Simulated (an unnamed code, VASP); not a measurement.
## CaF2 in two plane-wave programs

One calculation is typed for both programs; each brings its own data sets and cutoff. How far apart do they land?

Main program and level: unnamed code; plane waves, with VASP 6.6.1 beside it; zone-centre phonons at LDA.

**1. The starting structure**

Symmetry: Fm-3m, No. 225, cubic system. Conventional cell: a = 5.283 Å, b = 5.283 Å, c = 5.283 Å, α = 90.00°, β = 90.00°, γ = 90.00°. Nearest to Ca lie 8 F at 2.29 Å. Nearest to F lie 4 Ca at 2.29 Å. Farther neighbours and most contacts between anions are not listed.

Structure file:

```xyz
3
Lattice="0.0000 2.6414 2.6414 2.6414 0.0000 2.6414 2.6414 2.6414 0.0000" Properties=species:S:1:pos:R:3 pbc="T T T"
Ca    2.6414    2.6414    2.6414
F     3.9621    3.9621    3.9621
F     1.3207    1.3207    1.3207
```

**2. VASP: zone-centre phonons, LDA**

Second derivatives magnify differences that forces hide, and they need a tight electronic threshold.

Lines of VASP's logs that name or quote its potential files are left out.

The input, INCAR:

```
SYSTEM = CaF2
PREC = Accurate
ENCUT = 560
EDIFF = 1E-08
NELM = 100
ISMEAR = 0
SIGMA = 0.03
LREAL = .FALSE.
ALGO = Normal
GGA = CA
NBANDS = 18
LORBIT = 11
LWAVE = .FALSE.
LCHARG = .FALSE.
KPAR = 4
IBRION = 8
LEPSILON = .TRUE.
LPEAD = .TRUE.
ISIF = 2
```

The input, POSCAR:

```
CaF2
1.0
    0.0000000000      2.6414086006      2.6414086006
    2.6414086006      0.0000000000      2.6414086006
    2.6414086006      2.6414086006      0.0000000000
Ca F
1 2
Direct
    0.5000000000      0.5000000000      0.5000000000
    0.7500000000      0.7500000000      0.7500000000
    0.2500000000      0.2500000000      0.2500000000
```

The input, KPOINTS:

```
Automatic mesh
0
Gamma
14 14 14
0 0 0
```

The projector-augmented-wave data sets are Ca_sv and F (LDA family, release 64).

On the command line:

```bash
$ mpirun -np 4 vasp_std
```

Numbers of over 12 decimals in the logs are rounded to 6 here.

The log of the run:

```text
[banner, memory and clock lines left out]
running    4 mpi-ranks, on    1 nodes
 distrk:  each k-point on    1 cores,    4 groups
 distr:  one band on    1 cores,    1 groups

 POSCAR found type information on POSCAR CaF
 POSCAR found :  2 types and       3 ions
 LDA part: xc-table for (Slater(with rela. corr.)+CA(PZ))
 , standard interpolation
 POSCAR, INCAR and KPOINTS ok, starting setup
 FFT: planning ... GRIDC
 FFT: planning ... GRID_SOFT
 FFT: planning ... GRID
 WAVECAR not read
 entering main loop
       N       E                     dE             d eps       ncg     rms          rms(c)
DAV:   1     0.227749114861E+03    0.22775E+03   -0.14395E+04  3744   0.145E+03
DAV:   2    -0.687523386106E+01   -0.23462E+03   -0.22816E+03  4484   0.386E+02
DAV:   3    -0.197332256832E+02   -0.12858E+02   -0.12812E+02  4964   0.930E+01
DAV:   4    -0.202739325167E+02   -0.54071E+00   -0.54021E+00  5792   0.113E+01
DAV:   5    -0.202788136036E+02   -0.48811E-02   -0.48807E-02  4518   0.113E+00    0.770E+00
DAV:   6    -0.190577615955E+02    0.12211E+01   -0.52355E+00  3840   0.166E+01    0.300E+00
DAV:   7    -0.190149401831E+02    0.42821E-01   -0.15935E-01  4438   0.377E+00    0.164E+00
DAV:   8    -0.189942930599E+02    0.20647E-01   -0.30774E-02  4624   0.196E+00    0.173E-01
DAV:   9    -0.189946298711E+02   -0.33681E-03   -0.43007E-03  5032   0.529E-01    0.111E-01
DAV:  10    -0.189947609210E+02   -0.13105E-03   -0.37273E-04  4390   0.166E-01    0.263E-02
DAV:  11    -0.189947687755E+02   -0.78545E-05   -0.28297E-05  4268   0.578E-02    0.996E-03
DAV:  12    -0.189947680417E+02    0.73385E-06   -0.89963E-06  5976   0.277E-02    0.288E-03
DAV:  13    -0.189947681211E+02   -0.79383E-07   -0.74004E-07  4094   0.915E-03    0.157E-03
DAV:  14    -0.189947680845E+02    0.36601E-07   -0.21211E-07  4176   0.343E-03    0.221E-04
DAV:  15    -0.189947680846E+02   -0.10186E-09   -0.20550E-09  2148   0.536E-04
   1 F= -.18994768E+02 E0= -.18994768E+02  d E =-.311732E-22
 Linear response reoptimize wavefunctions to high precision
DAV:   1    -0.189947680844E+02    0.15370E-09   -0.69477E-10  3106   0.304E-04
DAV:   2    -0.189947680844E+02    0.63665E-11   -0.21523E-10  1944   0.114E-04
 Linear response to external field (no local field effect), progress :
  Direction:   1
       N       E                     dE             d eps       ncg     rms          rms(c)
RMM:   1    -0.150252797581E+00   -0.15025E+00   -0.19761E-01  4664   0.363E+00
RMM:   2    -0.152815523338E+00   -0.25627E-02   -0.24664E-02  4823   0.813E-01
RMM:   3    -0.154504199254E+00   -0.16887E-02   -0.64249E-03  5132   0.296E-01
RMM:   4    -0.154860158489E+00   -0.35596E-03   -0.95768E-04  5574   0.116E-01
RMM:   5    -0.154913420865E+00   -0.53262E-04   -0.20993E-04  5657   0.496E-02
RMM:   6    -0.154923936907E+00   -0.10516E-04   -0.33264E-05  5406   0.210E-02
RMM:   7    -0.154925883885E+00   -0.19470E-05   -0.86578E-06  5222   0.958E-03
RMM:   8    -0.154926311545E+00   -0.42766E-06   -0.91609E-06  4985   0.430E-03
RMM:   9    -0.154926395647E+00   -0.84102E-07   -0.52799E-06  4592   0.209E-03
RMM:  10    -0.154926414744E+00   -0.19097E-07   -0.23150E-06  4267   0.932E-04
RMM:  11    -0.154926418820E+00   -0.40756E-08   -0.10734E-06  4137   0.457E-04
RMM:  12    -0.154926419722E+00   -0.90246E-09   -0.50533E-07  3798   0.212E-04
RMM:  13    -0.154926419831E+00   -0.10926E-09   -0.26063E-07  3153   0.107E-04
RMM:  14    -0.154926419678E+00    0.15309E-09   -0.11297E-07  2240   0.643E-05
RMM:  15    -0.154926419619E+00    0.59462E-10   -0.51429E-08  1181   0.501E-05
 change of polarisation eV/A/(eV/A) component  1 :     0.310    -0.001     0.001
 dielectric tensor                  component  1 :     2.521    -0.007     0.003
 Linear response to external field (no local field effect), progress :
  Direction:   2
       N       E                     dE             d eps       ncg     rms          rms(c)
RMM:   1    -0.140716817117E+00   -0.14072E+00   -0.16501E-01  4590   0.363E+00
RMM:   2    -0.143146934854E+00   -0.24301E-02   -0.24534E-02  4707   0.829E-01
RMM:   3    -0.144782070986E+00   -0.16351E-02   -0.63876E-03  4990   0.290E-01
RMM:   4    -0.145137548545E+00   -0.35548E-03   -0.91381E-04  5522   0.112E-01
RMM:   5    -0.145188564772E+00   -0.51016E-04   -0.18513E-04  5618   0.468E-02
RMM:   6    -0.145198083087E+00   -0.95183E-05   -0.29446E-05  5384   0.195E-02
RMM:   7    -0.145199813316E+00   -0.17302E-05   -0.78101E-06  5220   0.878E-03
RMM:   8    -0.145200171296E+00   -0.35798E-06   -0.93457E-06  4992   0.393E-03
RMM:   9    -0.145200246032E+00   -0.74736E-07   -0.60380E-06  4520   0.191E-03
RMM:  10    -0.145200262885E+00   -0.16853E-07   -0.32471E-06  4145   0.845E-04
RMM:  11    -0.145200266464E+00   -0.35790E-08   -0.12451E-06  4073   0.415E-04
RMM:  12    -0.145200267213E+00   -0.74850E-09   -0.69880E-07  3735   0.192E-04
RMM:  13    -0.145200267510E+00   -0.29757E-09   -0.28418E-07  3075   0.993E-05
[...]
RMM:   2    -0.151061532039E+00   -0.22151E-02   -0.22711E-02 10877   0.791E-01    0.680E-01
RMM:   3    -0.143876145067E+00    0.71854E-02   -0.10441E-02 14089   0.703E-01    0.333E-01
RMM:   4    -0.146031656202E+00   -0.21555E-02   -0.41608E-03 15195   0.509E-01    0.101E-01
RMM:   5    -0.148538503486E+00   -0.25068E-02   -0.14117E-03 17287   0.219E-01    0.188E-02
[...]
RMM:  15    -0.148951951194E+00   -0.43943E-07   -0.10935E-07 13036   0.748E-05    0.806E-06
 change of polarisation eV/A/(eV/A) component  2 :    -0.000     0.281    -0.001
 dielectric tensor                  component  2 :    -0.001     2.380    -0.007
 Linear response to external field, progress :
  Direction:   3
       N       E                     dE             d eps       ncg     rms          rms(c)
RMM:   1    -0.148854827227E+00   -0.14885E+00   -0.19700E-01 10693   0.361E+00
RMM:   2    -0.151062510121E+00   -0.22077E-02   -0.22700E-02 10918   0.793E-01    0.680E-01
RMM:   3    -0.143873811791E+00    0.71887E-02   -0.10442E-02 14115   0.703E-01    0.333E-01
RMM:   4    -0.146029225628E+00   -0.21554E-02   -0.41466E-03 15210   0.509E-01    0.101E-01
RMM:   5    -0.148537032500E+00   -0.25078E-02   -0.14232E-03 17338   0.220E-01    0.189E-02
RMM:   6    -0.148822592941E+00   -0.28556E-03   -0.32026E-04 19862   0.799E-02    0.124E-02
RMM:   7    -0.148950973126E+00   -0.12838E-03   -0.48326E-05 19553   0.328E-02    0.234E-03
RMM:   8    -0.148941590465E+00    0.93827E-05   -0.15934E-05 20442   0.141E-02    0.180E-03
RMM:   9    -0.148946089649E+00   -0.44992E-05   -0.44273E-06 21110   0.602E-03    0.115E-03
RMM:  10    -0.148949812716E+00   -0.37231E-05   -0.24468E-06 20918   0.287E-03    0.247E-04
RMM:  11    -0.148951828349E+00   -0.20156E-05   -0.11284E-06 20851   0.129E-03    0.671E-05
RMM:  12    -0.148951704729E+00    0.12362E-06   -0.61377E-07 21244   0.613E-04    0.418E-05
RMM:  13    -0.148951996982E+00   -0.29225E-06   -0.33962E-07 19070   0.281E-04    0.187E-05
RMM:  14    -0.148951933785E+00    0.63197E-07   -0.17596E-07 16468   0.137E-04    0.200E-05
RMM:  15    -0.148951997438E+00   -0.63652E-07   -0.75716E-08 13164   0.751E-05    0.118E-05
RMM:  16    -0.148951915624E+00    0.81813E-07   -0.30383E-08 10732   0.536E-05    0.117E-05
RMM:  17    -0.148952047977E+00   -0.13235E-06   -0.63435E-09  9269   0.481E-05    0.113E-05
RMM:  18    -0.148952022689E+00    0.25289E-07   -0.26303E-09  8771   0.482E-05    0.181E-06
 change of polarisation eV/A/(eV/A) component  3 :    -0.001    -0.000     0.281
 dielectric tensor                  component  3 :    -0.004    -0.002     2.380
 Linear response DOF=           2
 Linear response progress:
  Degree of freedom:   1/  2
       N       E                     dE             d eps       ncg     rms          rms(c)
RMM:   1    -0.434036031410E+00   -0.43404E+00    0.30650E-01 10495   0.956E+00
RMM:   2    -0.402497655916E+00    0.31538E-01   -0.49691E-02 13672   0.200E+00    0.212E-01
RMM:   3    -0.403291656625E+00   -0.79400E-03   -0.20072E-02 18124   0.586E-01    0.154E-01
RMM:   4    -0.403596361907E+00   -0.30471E-03   -0.33491E-03 19839   0.246E-01    0.792E-02
RMM:   5    -0.403371227197E+00    0.22513E-03   -0.37844E-04 18932   0.111E-01    0.760E-03
RMM:   6    -0.403442334409E+00   -0.71107E-04   -0.16878E-04 20861   0.520E-02    0.106E-02
RMM:   7    -0.403431900494E+00    0.10434E-04   -0.31179E-05 21027   0.221E-02    0.751E-03
RMM:   8    -0.403403018965E+00    0.28882E-04   -0.13404E-05 20545   0.122E-02    0.288E-03
RMM:   9    -0.403390938520E+00    0.12080E-04   -0.58454E-06 20794   0.686E-03    0.902E-04
RMM:  10    -0.403389787973E+00    0.11505E-05   -0.99031E-06 21971   0.403E-03    0.888E-04
RMM:  11    -0.403385519344E+00    0.42686E-05   -0.73819E-06 19799   0.278E-03    0.167E-04
RMM:  12    -0.403385051627E+00    0.46772E-06   -0.77139E-06 21603   0.184E-03    0.679E-05
RMM:  13    -0.403385233822E+00   -0.18220E-06   -0.44751E-06 22482   0.124E-03    0.690E-05
RMM:  14    -0.403385070228E+00    0.16359E-06   -0.31153E-06 21428   0.921E-04    0.115E-04
[...]
RMM:  22    -0.403386555415E+00   -0.19263E-07   -0.39010E-07 18846   0.144E-04    0.904E-06
RMM:  23    -0.403386532497E+00    0.22918E-07   -0.28797E-07 17765   0.119E-04    0.151E-05
RMM:  24    -0.403386536201E+00   -0.37031E-08   -0.24876E-07 15623   0.963E-05    0.173E-05
RMM:  25    -0.403386539772E+00   -0.35712E-08   -0.18373E-07 13969   0.795E-05    0.188E-05
RMM:  26    -0.403386546970E+00   -0.71985E-08   -0.15778E-07 13668   0.659E-05    0.202E-05
RMM:  27    -0.403386548941E+00   -0.19710E-08   -0.11957E-07 13263   0.549E-05    0.213E-05
RMM:  28    -0.403386544411E+00    0.45306E-08   -0.10255E-07 12566   0.458E-05    0.231E-05
RMM:  29    -0.403386541776E+00    0.26349E-08   -0.77853E-08 11488   0.384E-05    0.237E-05
 first order change of Fermi-energy   0.32653E-01
 force on displaced ion       1 direction 1 :  -6.627   0.000   0.000
 Born effective charge ion    1 direction 1 :   2.385   0.000   0.000
 Linear response progress:
  Degree of freedom:   2/  2
       N       E                     dE             d eps       ncg     rms          rms(c)
RMM:   1    -0.536393557512E+00   -0.53639E+00    0.47859E-01 31151   0.451E+00
RMM:   2    -0.522295623739E+00    0.14098E-01   -0.13891E-02 25690   0.935E-01    0.915E-02
RMM:   3    -0.523617037995E+00   -0.13214E-02   -0.13927E-03 31530   0.208E-01    0.471E-02
RMM:   4    -0.525297875738E+00   -0.16808E-02   -0.61354E-04 30970   0.134E-01    0.100E-02
RMM:   5    -0.525445597642E+00   -0.14772E-03   -0.19425E-04 37180   0.506E-02    0.369E-03
RMM:   6    -0.525419991278E+00    0.25606E-04   -0.25605E-05 38415   0.193E-02    0.155E-03
RMM:   7    -0.525409554312E+00    0.10437E-04   -0.46240E-06 38488   0.791E-03    0.464E-04
RMM:   8    -0.525409914533E+00   -0.36022E-06   -0.78078E-07 39094   0.337E-03    0.963E-05
RMM:   9    -0.525410006162E+00   -0.91629E-07   -0.17164E-06 40026   0.147E-03    0.404E-05
RMM:  10    -0.525410006414E+00   -0.25194E-09    0.10460E-07 40798   0.685E-04    0.439E-05
RMM:  11    -0.525410151371E+00   -0.14496E-06   -0.32697E-07 39729   0.327E-04    0.184E-05
RMM:  12    -0.525409981157E+00    0.17021E-06   -0.14597E-07 40080   0.158E-04    0.526E-06
RMM:  13    -0.525410039178E+00   -0.58021E-07   -0.72021E-08 41803   0.770E-05    0.505E-06
RMM:  14    -0.525410082864E+00   -0.43686E-07   -0.94359E-09 40529   0.383E-05    0.809E-07
RMM:  15    -0.525410060553E+00    0.22311E-07    0.13026E-08 39799   0.207E-05    0.259E-06
RMM:  16    -0.525410069426E+00   -0.88726E-08    0.53704E-10 39520   0.123E-05    0.143E-06
 first order change of Fermi-energy   0.28301E-01
 force on displaced ion       2 direction 1 :  -6.155   0.000   0.000
 Born effective charge ion    2 direction 1 :  -1.192   0.000   0.000
 Born effective charges drift removed
 Linear response finished
```

(Continued in part 2 of 2.)

[Lines on the potential files, build, host, timing and source positions are cut from VASP's logs without a mark.]

[Logs are printed without paths, hosts, clocks, repeated set-up lines and the standing remarks that a program may print on its own settings, such as how far it seeks lower states.]

[Hosts, paths, dates, database ids (printed as entryN), source tags and the programs' standing remarks are cut or masked in the printed files.]
